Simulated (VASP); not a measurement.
Wanted: the native input for a VASP 6.6.1 run.

* Task: electric field gradients
* Functional: PBEsol
* Potentials or basis: VASP PAW PBE potentials, release 64 (Sc_sv, B)
* Cutoff: 520 eV
* k mesh: 12 × 12 × 9
* Occupations: fermi-dirac, width 0.03 eV
* Spin: no spin polarisation
* Dipole correction: no
* Further INCAR settings: ALGO = Normal; EDIFF = 1e-08; NBANDS = 16

The structure of ScB2 lies in POSCAR:

```
ScB2
1.0
    3.1394647948      0.0000000000      0.0000000000
   -1.5697323974      2.7188562666      0.0000000000
    0.0000000000      0.0000000000      3.5082273368
Sc B
1 2
Direct
    0.0000000000      0.0000000000      0.0000000000
    0.3333333333      0.6666666667      0.5000000000
    0.6666666667      0.3333333333      0.5000000000
```

One way to write it, as run:

INCAR

```
SYSTEM = ScB2
PREC     = Accurate       ! precision mode
ENCUT    = 520            ! plane-wave cutoff, eV
EDIFF    = 1E-8           ! SCF threshold, eV
ISMEAR   = -1             ! smearing method
SIGMA    = 0.03           ! smearing width, eV
LREAL    = .False.        ! projectors in reciprocal space
LASPH    = .True.         ! aspherical terms in the spheres
NELM     = 60             ! most SCF steps
ALGO     = Normal         ! electronic algorithm
ISIF     = 2              ! what is computed and relaxed
LWAVE    = .False.        ! write WAVECAR
LCHARG   = .False.        ! write CHGCAR
GGA      = PS             ! functional
LEFG     = .True.       
NBANDS   = 16             ! bands
```

KPOINTS

```
Automatic mesh
0
Gamma
  12 12 9
  0 0 0
```

Potentials or basis: VASP PAW PBE potentials, release 64 (Sc_sv, B).

The run is started by

```console
$ cat potpaw_PBE.64/Sc_sv/POTCAR potpaw_PBE.64/B/POTCAR > POTCAR
$ mpirun -np 1 vasp_std > vasp.out
```

It gave:

```json
{
  "Pressure": "-2.5 GPa",
  "Band gap on the k mesh": "zero (an odd number of electrons rules out a gap without spin polarisation)",
  "Largest electric field gradient by atom": "Sc +12.5; B +7.1 V/Å²"
}
```

Caveat: without QUAD_EFG the Cq values of the log hold for a quadrupole moment of 1 mb, not for the nuclei; the PAW data sets were made with another functional, which shifts forces and pressure a little.

Run time: 17 s on 1 thread of Intel(R) Xeon(R) 6975P-C (Granite Rapids), on a shared host, peak memory 0.17 GiB.
